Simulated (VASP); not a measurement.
# Li3Mg (Cm) in VASP: single point with PBEsol

Aim: the single point of Li3Mg with PBEsol.

All numbers are computed with VASP 6.6.1; they aren't measurements. Logs are shortened: lines on timing, memory, paths and dates and some standing lists are left out, and cuts for length are marked.

### 1 The cell of the first run

The structure is monoclinic, space group Cm (No. 8). The conventional cell has a = 9.257 Å, b = 4.528 Å, c = 4.684 Å, α = 90.00°, β = 115.74°, γ = 90.00°. Within 3.9 Å of Li (site symmetry m) lie 8 Li at 2.97 to 3.51 Å and 4 Mg at 3.16 to 3.36 Å. Li (site symmetry m) has 4 Mg at 2.76 to 3.26 Å and 8 Li at 3.01 to 3.34 Å within 3.6 Å. Li (site symmetry m) has 9 Li at 2.97 to 3.90 Å and 4 Mg at 3.00 to 3.16 Å within 4.0 Å. Mg (site symmetry m) has 12 Li at 2.76 to 3.36 Å within 3.6 Å.

### 2 Single point, PBEsol (strained and its atoms moved)

File INCAR:

```
ALGO = Normal ; EDIFF = 1E-7
ENCUT = 520 ; GGA = PS
ISIF = 2 ; ISMEAR = 0
LASPH = True ; LCHARG = False
LREAL = False ; LWAVE = False
NBANDS = 14 ; NELM = 100
PREC = Accurate ; SIGMA = 0.1
```

File KPOINTS:

```
k-points
0
Gamma
  12 12 12
```

File POSCAR:

```
Li3Mg
1.0
   -2.5154926105      2.2637777359      4.2673567075
    2.1656212461     -2.2637777359      4.0908810931
    2.5154926105      2.2637777359     -4.2673567075
Li Mg
3 1
Direct
    0.4987616155      0.5334703142      0.0347086988
    0.2307456472      0.6986338235      0.4678881763
    0.7657152755      0.2585456564      0.4928303809
    0.0047774619      0.0093502059      0.0045727440
```

Potentials or basis: VASP PAW PBE potentials, release 64 (Li_sv, Mg).

The run is started by

```console
$ cat potpaw_PBE.64/Li_sv/POTCAR potpaw_PBE.64/Mg/POTCAR > POTCAR
$ mpirun -np 1 vasp_std > vasp.out
```

OUTCAR:

```text
EDIFF = 1E-7
   ENCUT = 520
   GGA = PS
   ISIF = 2
   ISMEAR = 0
   LASPH = True
   LREAL = False
   NELM = 100
   PREC = Accurate

 ion  position               nearest neighbor table
   1  0.499  0.533  0.035-
   2  0.231  0.699  0.468-   4 2.76
   3  0.766  0.259  0.493-   4 3.00
   4  0.005  0.009  0.005-   2 2.76   3 3.00

  LATTYP: Found a base centered monoclinic cell.
 ALAT       =     9.2574777341
 B/A-ratio  =     0.4890700903
 C/A-ratio  =     0.5060167932
 COS(beta)  =    -0.4342369133

  Lattice vectors:

 A1 = (  -2.1656212461,  -2.2637777359,  -4.0908810931)
 A2 = (  -2.1656212461,   2.2637777359,  -4.0908810931)
 A3 = (   4.6811138566,   0.0000000000,  -0.1764756144)

Analysis of symmetry for initial positions (statically):
=====================================================================
 Subroutine PRICEL returns:
 Original cell was already a primitive cell.

 Routine SETGRP: Setting up the symmetry group for a
 base centered monoclinic supercell.

 Subroutine GETGRP returns: Found  2 space group operations
 (whereof  2 operations were pure point group operations)
 out of a pool of  4 trial point group operations.

The static configuration has the point symmetry C_1h.

Analysis of symmetry for dynamics (positions and initial velocities):
=====================================================================
 Subroutine PRICEL returns:
 Original cell was already a primitive cell.

 Routine SETGRP: Setting up the symmetry group for a
 base centered monoclinic supercell.

 Subroutine GETGRP returns: Found  2 space group operations
 (whereof  2 operations were pure point group operations)
 out of a pool of  4 trial point group operations.

The dynamic configuration has the point symmetry C_1h.

 Subroutine INISYM returns: Found  2 space group operations
 (whereof  2 operations are pure point group operations),
 and found     1 'primitive' translations

----------------------------------------------------------------------------------------

                                     Primitive cell

  volume of cell :      88.4325

  direct lattice vectors                    reciprocal lattice vectors
    -2.515492610  2.263777736  4.267356708     0.004517588  0.220869740  0.119831548
     2.165621246 -2.263777736  4.090881093     0.218479608  0.000000000  0.128787884
     2.515492610  2.263777736 -4.267356708     0.213962020  0.220869740  0.008956336

  length of vectors
     5.446349785  5.152660782  5.446349785     0.251323398  0.253613206  0.307641681

  position of ions in fractional coordinates (direct lattice)
     0.498761616  0.533470314  0.034708699
     0.230745647  0.698633824  0.467888176
     0.765715275  0.258545656  0.492830381
     0.004777462  0.009350206  0.004572744

  ion indices of the primitive-cell ions
   primitive index   ion index
                 1           1
                 2           2
                 3           3
                 4           4

----------------------------------------------------------------------------------------

 KPOINTS: k-points

Automatic generation of k-mesh.
 Grid dimensions read from file:
 generate k-points for:   12   12   12

 Generating k-lattice:

  Cartesian coordinates                     Fractional coordinates (reciprocal lattice)
     0.000376466  0.018405812  0.009985962     0.083333333  0.000000000  0.000000000
     0.018206634  0.000000000  0.010732324    -0.000000000  0.083333333  0.000000000
     0.017830168  0.018405812  0.000746361    -0.000000000  0.000000000  0.083333333

  Length of vectors
     0.020943617  0.021134434  0.025636807

  Shift w.r.t. Gamma in fractional coordinates (k-lattice)
     0.000000000  0.000000000  0.000000000

 Subroutine IBZKPT returns following result:
 ===========================================

 Found    476 irreducible k-points:

 Following reciprocal coordinates:
            Coordinates               Weight
  0.000000  0.000000  0.000000      1.000000
  0.083333  0.000000 -0.000000      4.000000
  0.166667 -0.000000 -0.000000      4.000000
  0.250000 -0.000000 -0.000000      4.000000
  0.333333 -0.000000 -0.000000      4.000000
  0.416667  0.000000 -0.000000      4.000000
[... 16 lines left out ...]
  0.250000  0.166667  0.000000      4.000000
  0.333333  0.166667 -0.000000      4.000000
 [... further k-points ...]
   k-points           NKPTS =    476   k-points in BZ     NKDIM =    476   number of bands    NBANDS=     14
   number of dos      NEDOS =    301   number of ions     NIONS =      4
   total plane-waves  NPLWV =  70560
   dimension x,y,z NGX =    42 NGY =   40 NGZ =   42
   dimension x,y,z NGXF=    84 NGYF=   80 NGZF=   84
   ions per type =               3   1
   NGX,Y,Z   is equivalent  to a cutoff of  12.82, 12.91, 12.82 a.u.
   NGXF,Y,Z  is equivalent  to a cutoff of  25.64, 25.81, 25.64 a.u.
 SYSTEM =  unknown system
   PREC   = accura    normal or accurate (medium, high low for compatibility)
   ISTART =      0    job   : 0-new  1-cont  2-samecut
   ICHARG =      2    charge: 1-file 2-atom 10-const
   ISPIN  =      1    spin polarized calculation?
   LNONCOLLINEAR =      F non collinear calculations
   LSORBIT =      F    spin-orbit coupling
   LASPH  =      T    aspherical Exc in radial PAW
   ENCUT  =  520.0 eV  38.22 Ry    6.18 a.u.  10.13  9.58 10.13*2*pi/ulx,y,z
   NELM   =    100;   NELMIN=  2; NELMDL= -5     # of ELM steps
   EDIFF  = 0.1E-06   stopping-criterion for ELM
   LREAL  =      F    real-space projection
   EDIFFG = 0.1E-05   stopping-criterion for IOM
   NSW    =      0    number of steps for IOM
   IBRION =     -1    ionic relax: 0-MD 1-quasi-New 2-CG
   NFREE  =      0    steps in history (QN), initial steepest desc. (CG)
   ISIF   =      2    stress and relaxation
   ISYM   =      2    0-nonsym 1-usesym 2-fastsym
   POTIM  = 0.5000    time-step for ionic-motion
   TEBEG  =    0.0;   TEEND  =   0.0 temperature during run
   PSTRESS=    0.0 pullay stress
   NELECT =      11.0000    total number of electrons
   NUPDOWN=      -1.0000    fix difference up-down
   EMIN   =  10.00;   EMAX   =-10.00  energy-range for DOS
   EFERMI =   0.00;   METHOD = LEGACY
   ISMEAR =     0;   SIGMA  =   0.10  broadening in eV -4-tet -1-fermi 0-gaus
   EFERMI_NEDOS =   21; number of points for ismear=-14 and -15
   IALGO  =     38    algorithm
   IMIX   =      4    mixing-type and parameters
     AMIX     =   0.40;   BMIX     =  1.00
     AMIX_MAG =   1.60;   BMIX_MAG =  1.00
  volume/ion in A,a.u.               =      22.11       149.19
  Fermi-wavevector in a.u.,A,eV,Ry     =   0.817213  1.544308  9.086469  0.667837
  Thomas-Fermi vector in A             =   1.927620
   LORBIT       =      0    0 simple, 1 ext, 2 COOP (PROOUT), +10 PAW based schemes
   GGA     = PS    functional components
   LHFCALC =     F    Hartree Fock is set to
   AEXX    =    0.0000 exact exchange contribution
   IVDW    =     0    specifies the selected vdW correction
   LEPSILON=     F    determine dielectric tensor
   LRPA    =     F    only Hartree local field effects (RPA)
 non-spin polarized calculation
 Gauss-broadening in eV      SIGMA  =   0.10
  energy-cutoff  :      520.00
  volume of cell :       88.43
 maximum number of plane-waves:      2408
 NGX is ok and might be reduce to    42
   NGX = 21   NGY = 19   NGZ = 21

 number of electron      11.0000004 magnetization

 Free energy of the ion-electron system (eV)
  ---------------------------------------------------
  ext. energy  EPLUGINS =         0.00000000
  ---------------------------------------------------
  free energy    TOTEN  =        -7.58624875 eV

  energy without entropy =       -7.57726702  energy(sigma->0) =       -7.58175788

 E-fermi :   0.8790     XC(G=0):  -7.3116

 val. band max:        0.8761175079   @ k =  -0.3333  -0.0833   0.2500
 cond. band min:       0.8790470283   @ k =   0.4167   0.2500   0.0833
 fundamental gap:      0.0029295204
 Fermi energy:         0.8789597276

 k-point     1 :       0.0000    0.0000    0.0000
  band No.  band energies     occupation
      1     -45.0594      2.00000
      2     -44.9893      2.00000
      3     -44.9758      2.00000
      4      -3.5972      2.00000
      5       2.8659      0.00000
      6       3.1633      0.00000
      7       3.4496      0.00000
      8       3.7946      0.00000
      9       3.9454      0.00000
     10       4.1142      0.00000
     11       4.6844      0.00000
     12       5.2972      0.00000
     13       6.9527      0.00000
     14       7.8690      0.00000

 k-point     2 :       0.0833    0.0000   -0.0000
  band No.  band energies     occupation
      1     -45.0594      2.00000
      2     -44.9893      2.00000
      3     -44.9759      2.00000
      4      -3.5436      2.00000
      5       2.7227      0.00000
      6       2.9124      0.00000
      7       3.1062      0.00000
      8       3.4875      0.00000
      9       3.8021      0.00000
     10       4.7597      0.00000
     11       5.1759      0.00000
     12       5.4614      0.00000
     13       7.0043      0.00000
     14       7.4132      0.00000

 k-point     3 :       0.1667   -0.0000   -0.0000
  band No.  band energies     occupation
      1     -45.0592      2.00000
      2     -44.9893      2.00000
      3     -44.9760      2.00000
      4      -3.3834      2.00000
      5       1.8709      0.00000
      6       2.5879      0.00000
      7       2.8640      0.00000
      8       3.1067      0.00000
      9       4.2148      0.00000
     10       5.3250      0.00000
     11       5.7258      0.00000
     12       5.9409      0.00000
     13       6.4471      0.00000
     14       7.4092      0.00000
[... 324 lines left out ...]
 k-point    23 :       0.2500    0.1667    0.0000
  band No.  band energies     occupation
      1     -45.0587      2.00000
      2     -44.9892      2.00000
      3     -44.9765      2.00000
      4      -2.7459      2.00000
      5       0.5872      1.99996
      6       1.3948      0.00000
      7       1.6494      0.00000
      8       3.9311      0.00000
      9       4.1795      0.00000
     10       4.5625      0.00000
     11       6.2839      0.00000
     12       7.6414      0.00000
     13       8.4522      0.00000
     14       8.7753      0.00000

 k-point    24 :       0.3333    0.1667   -0.0000
  band No.  band energies     occupation
      1     -45.0585      2.00000
      2     -44.9892      2.00000
      3     -44.9766      2.00000
      4      -2.3448      2.00000
      5      -0.1930      2.00000
      6       1.2493      0.00000
      7       1.6493      0.00000
      8       3.6649      0.00000
      9       4.0301      0.00000
     10       5.0312      0.00000
     11       6.3814      0.00000
     12       8.1598      0.00000
     13       8.5264      0.00000
     14       8.8192      0.00000

 [... further k-points ...]
[... 5 lines left out ...]
  --------------------------------------------------------------------------------------
  -------------------------------------------------------------------------------------
  Total       -0.6154683     -0.9941078     -0.6256444      0.0000000      0.0000000      0.8880214
  in kB      -11.1507605    -18.0107684    -11.3351249      0.0000000      0.0000000     16.0887458
  external PRESSURE =     -13.4988846 kB  Pullay stress =       0.0000000 kB

 VOLUME and BASIS-vectors are now :
 -----------------------------------------------------------------------------
  energy-cutoff  :      520.00
  volume of cell :       88.43
      direct lattice vectors                 reciprocal lattice vectors
    -2.515492610  2.263777736  4.267356708     0.004517588  0.220869740  0.119831548
     2.165621246 -2.263777736  4.090881093     0.218479608  0.000000000  0.128787884
     2.515492610  2.263777736 -4.267356708     0.213962020  0.220869740  0.008956336

 POSITION                                       TOTAL-FORCE (eV/Angst)
 -----------------------------------------------------------------------------------
     -0.01203      0.00000      4.16264        -0.252001     -0.000000     -0.025904
      2.10951      0.00000      1.84606         0.388799     -0.000000      0.309172
     -0.12653      2.26378      2.22218         0.006640      0.000000     -0.105830
      0.01973      0.00000      0.03912        -0.143438      0.000000     -0.177439
 -----------------------------------------------------------------------------------
    total drift:                                0.000247     -0.000005     -0.000048

  FREE ENERGIE OF THE ION-ELECTRON SYSTEM (eV)
  ---------------------------------------------------
  free  energy   TOTEN  =        -7.5862487497 eV

  energy  without entropy=       -7.5772670186  energy(sigma->0) =       -7.58175788
```

It took 13 min on 1 thread of Intel Xeon Platinum 8375C at 2.90GHz (Ice Lake), shared host; peak memory 0.65 GiB.

Results:

* Free energy: -7.5862 eV
* Largest force: 0.497 eV/Å
* Band gap on the k mesh: zero (an odd number of electrons rules out a gap without spin polarisation)

Forces on the atoms (eV/Å):
```
Li  -0.252  0.000 -0.026
Li   0.389  0.000  0.309
Li   0.007  0.000 -0.106
Mg  -0.143  0.000 -0.177
```

Levels at points of the mesh, in eV from the Fermi level:
```tsv
k point	band 1	band 2	band 3	band 4	band 5	band 6	band 7	band 8	band 9	band 10
(0.00, 0.00, 0.00)	-45.94	-45.87	-45.85	-4.48	1.99	2.28	2.57	2.92	3.07	3.24
(0.50, 0.00, 0.00)	-45.94	-45.87	-45.86	-2.93	-1.97	1.00	1.32	2.66	2.93	4.58
(0.00, 0.50, 0.00)	-45.94	-45.87	-45.86	-2.91	-1.96	0.60	0.97	2.80	3.07	4.62
(0.50, 0.50, 0.00)	-45.94	-45.87	-45.86	-1.94	-1.14	-0.56	-0.08	1.23	2.32	5.08
(0.50, 0.00, 0.50)	-45.94	-45.87	-45.86	-3.16	-2.15	1.13	1.70	3.04	3.43	4.94
(0.50, 0.50, 0.50)	-45.94	-45.87	-45.86	-3.15	-2.07	0.58	0.91	2.76	3.41	7.15
```

Caveat: the cell differs from its parent crystal (strained and its atoms moved); the cutoff is under 1.25 times the usual one of these potentials, so pressure, stress and relaxed cells hold a basis-set (Pulay) error; the PAW data sets were made with another functional, which shifts forces and pressure a little.
